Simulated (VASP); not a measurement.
# YSb (Fm-3m) in VASP: notebook, part 2 of 2

VASP 6.6.1. The steps go on from the part before.

## (5) Single point, PBEsol (the database's cell and atoms)

File INCAR:

```
SYSTEM = YSb
PREC     = Accurate       ! precision mode
ENCUT    = 520            ! plane-wave cutoff, eV
EDIFF    = 1E-6           ! SCF threshold, eV
ISMEAR   = 0              ! smearing method
SIGMA    = 0.1            ! smearing width, eV
LREAL    = .FALSE.        ! projectors in reciprocal space
LASPH    = .TRUE.         ! aspherical terms in the spheres
NELM     = 60             ! most SCF steps
ALGO     = Normal         ! electronic algorithm
ISIF     = 2              ! what is computed and relaxed
LWAVE    = .FALSE.        ! write WAVECAR
LCHARG   = .FALSE.        ! write CHGCAR
GGA      = PS             ! functional
NBANDS   = 15             ! bands
```

File KPOINTS:

```
regular mesh
0
G
  12 12 12
  0 0 0
```

File POSCAR:

```
YSb
1.0
    0.0000000000      3.0950000000      3.0950000000
    3.0950000000      0.0000000000      3.0950000000
    3.0950000000      3.0950000000      0.0000000000
Y Sb
1 1
Direct
    0.5000000000      0.5000000000      0.5000000000
    0.0000000000      0.0000000000      0.0000000000
```

Potentials or basis: VASP PAW PBE potentials, release 64 (Y_sv, Sb).

Command:

```
$ cat potpaw_PBE.64/Y_sv/POTCAR potpaw_PBE.64/Sb/POTCAR > POTCAR
$ mpirun -np 1 vasp_std > vasp.out
```

OUTCAR:

```text
SYSTEM = YSb
   PREC = Accurate
   ENCUT = 520
   EDIFF = 1E-6
   ISMEAR = 0
   LREAL = .FALSE.
   LASPH = .TRUE.
   NELM = 60
   ISIF = 2
   GGA = PS

 ion  position               nearest neighbor table
   1  0.500  0.500  0.500-   2 3.10   2 3.10   2 3.10   2 3.10   2 3.10   2 3.10
   2  0.000  0.000  0.000-   1 3.10   1 3.10   1 3.10   1 3.10   1 3.10   1 3.10

  LATTYP: Found a face centered cubic cell.
 ALAT       =     6.1900000000

  Lattice vectors:

 A1 = (   0.0000000000,   3.0950000000,   3.0950000000)
 A2 = (   3.0950000000,   0.0000000000,   3.0950000000)
 A3 = (   3.0950000000,   3.0950000000,   0.0000000000)

Analysis of symmetry for initial positions (statically):
=====================================================================
 Subroutine PRICEL returns:
 Original cell was already a primitive cell.

 Routine SETGRP: Setting up the symmetry group for a
 face centered cubic supercell.

 Subroutine GETGRP returns: Found 48 space group operations
 (whereof 48 operations were pure point group operations)
 out of a pool of 48 trial point group operations.

The static configuration has the point symmetry O_h .

Analysis of symmetry for dynamics (positions and initial velocities):
=====================================================================
 Subroutine PRICEL returns:
 Original cell was already a primitive cell.

 Routine SETGRP: Setting up the symmetry group for a
 face centered cubic supercell.

 Subroutine GETGRP returns: Found 48 space group operations
 (whereof 48 operations were pure point group operations)
 out of a pool of 48 trial point group operations.

The dynamic configuration has the point symmetry O_h .

 Subroutine INISYM returns: Found 48 space group operations
 (whereof 48 operations are pure point group operations),
 and found     1 'primitive' translations

----------------------------------------------------------------------------------------

                                     Primitive cell

  volume of cell :      59.2942

  direct lattice vectors                    reciprocal lattice vectors
     0.000000000  3.095000000  3.095000000    -0.161550889  0.161550889  0.161550889
     3.095000000  0.000000000  3.095000000     0.161550889 -0.161550889  0.161550889
     3.095000000  3.095000000  0.000000000     0.161550889  0.161550889 -0.161550889

  length of vectors
     4.376990976  4.376990976  4.376990976     0.279814347  0.279814347  0.279814347

  position of ions in fractional coordinates (direct lattice)
     0.500000000  0.500000000  0.500000000
     0.000000000  0.000000000  0.000000000

  ion indices of the primitive-cell ions
   primitive index   ion index
                 1           1
                 2           2

----------------------------------------------------------------------------------------

 KPOINTS: regular mesh

Automatic generation of k-mesh.
 Grid dimensions read from file:
 generate k-points for:   12   12   12

 Generating k-lattice:

  Cartesian coordinates                     Fractional coordinates (reciprocal lattice)
    -0.013462574  0.013462574  0.013462574     0.083333333  0.000000000  0.000000000
     0.013462574 -0.013462574  0.013462574     0.000000000  0.083333333  0.000000000
     0.013462574  0.013462574 -0.013462574     0.000000000  0.000000000  0.083333333

  Length of vectors
     0.023317862  0.023317862  0.023317862

  Shift w.r.t. Gamma in fractional coordinates (k-lattice)
     0.000000000  0.000000000  0.000000000

 Subroutine IBZKPT returns following result:
 ===========================================

 Found     72 irreducible k-points:

 Following reciprocal coordinates:
            Coordinates               Weight
  0.000000  0.000000  0.000000      1.000000
  0.083333  0.000000  0.000000      8.000000
  0.166667  0.000000  0.000000      8.000000
  0.250000  0.000000  0.000000      8.000000
  0.333333  0.000000  0.000000      8.000000
  0.416667  0.000000  0.000000      8.000000
[... 16 lines left out ...]
  0.500000  0.166667  0.000000     24.000000
 -0.416667  0.166667  0.000000     24.000000
 [... further k-points ...]
   k-points           NKPTS =     72   k-points in BZ     NKDIM =     72   number of bands    NBANDS=     15
   number of dos      NEDOS =    301   number of ions     NIONS =      2
   total plane-waves  NPLWV =  46656
   dimension x,y,z NGX =    36 NGY =   36 NGZ =   36
   dimension x,y,z NGXF=    72 NGYF=   72 NGZF=   72
   ions per type =               1   1
   NGX,Y,Z   is equivalent  to a cutoff of  13.67, 13.67, 13.67 a.u.
   NGXF,Y,Z  is equivalent  to a cutoff of  27.35, 27.35, 27.35 a.u.
 SYSTEM =  YSb
   PREC   = accura    normal or accurate (medium, high low for compatibility)
   ISTART =      0    job   : 0-new  1-cont  2-samecut
   ICHARG =      2    charge: 1-file 2-atom 10-const
   ISPIN  =      1    spin polarized calculation?
   LNONCOLLINEAR =      F non collinear calculations
   LSORBIT =      F    spin-orbit coupling
   LASPH  =      T    aspherical Exc in radial PAW
   ENCUT  =  520.0 eV  38.22 Ry    6.18 a.u.   8.14  8.14  8.14*2*pi/ulx,y,z
   NELM   =     60;   NELMIN=  2; NELMDL= -5     # of ELM steps
   EDIFF  = 0.1E-05   stopping-criterion for ELM
   LREAL  =      F    real-space projection
   EDIFFG = 0.1E-04   stopping-criterion for IOM
   NSW    =      0    number of steps for IOM
   IBRION =     -1    ionic relax: 0-MD 1-quasi-New 2-CG
   NFREE  =      0    steps in history (QN), initial steepest desc. (CG)
   ISIF   =      2    stress and relaxation
   ISYM   =      2    0-nonsym 1-usesym 2-fastsym
   POTIM  = 0.5000    time-step for ionic-motion
   TEBEG  =    0.0;   TEEND  =   0.0 temperature during run
   PSTRESS=    0.0 pullay stress
   NELECT =      16.0000    total number of electrons
   NUPDOWN=      -1.0000    fix difference up-down
   EMIN   =  10.00;   EMAX   =-10.00  energy-range for DOS
   EFERMI =   0.00;   METHOD = LEGACY
   ISMEAR =     0;   SIGMA  =   0.10  broadening in eV -4-tet -1-fermi 0-gaus
   EFERMI_NEDOS =   21; number of points for ismear=-14 and -15
   IALGO  =     38    algorithm
   IMIX   =      4    mixing-type and parameters
     AMIX     =   0.40;   BMIX     =  1.00
     AMIX_MAG =   1.60;   BMIX_MAG =  1.00
  volume/ion in A,a.u.               =      29.65       200.07
  Fermi-wavevector in a.u.,A,eV,Ry     =   1.057899  1.999139 15.226962  1.119150
  Thomas-Fermi vector in A             =   2.193189
   LORBIT       =      0    0 simple, 1 ext, 2 COOP (PROOUT), +10 PAW based schemes
   GGA     = PS    functional components
   LHFCALC =     F    Hartree Fock is set to
   AEXX    =    0.0000 exact exchange contribution
   IVDW    =     0    specifies the selected vdW correction
   LEPSILON=     F    determine dielectric tensor
   LRPA    =     F    only Hartree local field effects (RPA)
 non-spin polarized calculation
 Gauss-broadening in eV      SIGMA  =   0.10
  energy-cutoff  :      520.00
  volume of cell :       59.29
 maximum number of plane-waves:      1639
 NGX is ok and might be reduce to    36
   NGX = 17   NGY = 17   NGZ = 17

 number of electron      15.9999999 magnetization

 Free energy of the ion-electron system (eV)
  ---------------------------------------------------
  ext. energy  EPLUGINS =         0.00000000
  ---------------------------------------------------
  free energy    TOTEN  =       -13.76643112 eV

  energy without entropy =      -13.76519811  energy(sigma->0) =      -13.76581462

 E-fermi :   5.0043     XC(G=0):  -9.7914

 val. band max:        4.9850933280   @ k =   0.5000   0.4167   0.0000
 cond. band min:       5.1010237093   @ k =   0.4167   0.3333   0.0000
 fundamental gap:      0.1159303813
 Fermi energy:         5.0042902955

 k-point     1 :       0.0000    0.0000    0.0000
  band No.  band energies     occupation
      1     -37.8024      2.00000
      2     -17.7835      2.00000
      3     -17.7835      2.00000
      4     -17.7835      2.00000
      5      -4.8633      2.00000
      6       5.7407      0.00000
      7       5.7407      0.00000
      8       5.7407      0.00000
      9       6.0634      0.00000
     10       6.0634      0.00000
     11       6.0634      0.00000
     12       6.6838      0.00000
     13       6.6838      0.00000
     14       8.8475      0.00000
[... 401 lines left out ...]
      2     -17.8743      2.00000
      3     -17.8070      2.00000
      4     -17.7921      2.00000
      5      -3.4303      2.00000
      6       1.1448      2.00000
      7       2.9780      2.00000
      8       3.3021      2.00000
      9       7.4294      0.00000
     10       7.7446      0.00000
     11       7.7992      0.00000
     12       9.3700      0.00000
     13       9.9421      0.00000
     14      10.5278      0.00000
     15      12.7510      0.00000

 [... further k-points ...]
[... 5 lines left out ...]
  --------------------------------------------------------------------------------------
  -------------------------------------------------------------------------------------
  Total       -0.7781725     -0.7781725     -0.7781725      0.0000000     -0.0000000      0.0000000
  in kB      -21.0268629    -21.0268629    -21.0268629      0.0000000     -0.0000000      0.0000000
  external PRESSURE =     -21.0268629 kB  Pullay stress =       0.0000000 kB

 VOLUME and BASIS-vectors are now :
 -----------------------------------------------------------------------------
  energy-cutoff  :      520.00
  volume of cell :       59.29
      direct lattice vectors                 reciprocal lattice vectors
     0.000000000  3.095000000  3.095000000    -0.161550889  0.161550889  0.161550889
     3.095000000  0.000000000  3.095000000     0.161550889 -0.161550889  0.161550889
     3.095000000  3.095000000  0.000000000     0.161550889  0.161550889 -0.161550889

 POSITION                                       TOTAL-FORCE (eV/Angst)
 -----------------------------------------------------------------------------------
      3.09500      3.09500      3.09500         0.000000     -0.000000     -0.000000
      0.00000      0.00000      0.00000        -0.000000      0.000000      0.000000
 -----------------------------------------------------------------------------------
    total drift:                                0.000000      0.000000      0.000000

  FREE ENERGIE OF THE ION-ELECTRON SYSTEM (eV)
  ---------------------------------------------------
  free  energy   TOTEN  =       -13.7664311175 eV

  energy  without entropy=      -13.7651981126  energy(sigma->0) =      -13.76581462
```

It took 36 s on 1 thread of Intel Xeon 6975P-C (Granite Rapids), shared host; peak memory 0.26 GiB.

Results:

```yaml
Free_energy: -13.7664 eV
Pressure: -2.1 GPa
Band_gap_on_the_k_mesh: none (metal or under the smearing width)
```

Caveat: the PAW data sets were made with another functional, which shifts forces and pressure a little.

## (6) The runs side by side

```csv
cell,gap on the mesh (eV),pressure (GPa)
"Fm-3m, 26.89 Å³/atom",none,4.6
"Fm-3m, 27.75 Å³/atom",none,2.2
"Fm-3m, 29.47 Å³/atom",none,-1.8
the database's cell and atoms,none,-2.1
```

Alike in all rows: task single point; level PBEsol; potentials or basis VASP PAW PBE potentials, release 64 (Y_sv, Sb); no spin polarisation; k mesh 12 × 12 × 12; cutoff (eV) 520; smearing gaussian 0.1 eV.

Every run on the cell as given and a fine mesh finds a metal.

Caveats: the PAW data sets were made with another functional, which shifts forces and pressure a little.

Total energies depend on the potentials used, so only differences within one code and one set of settings carry meaning.
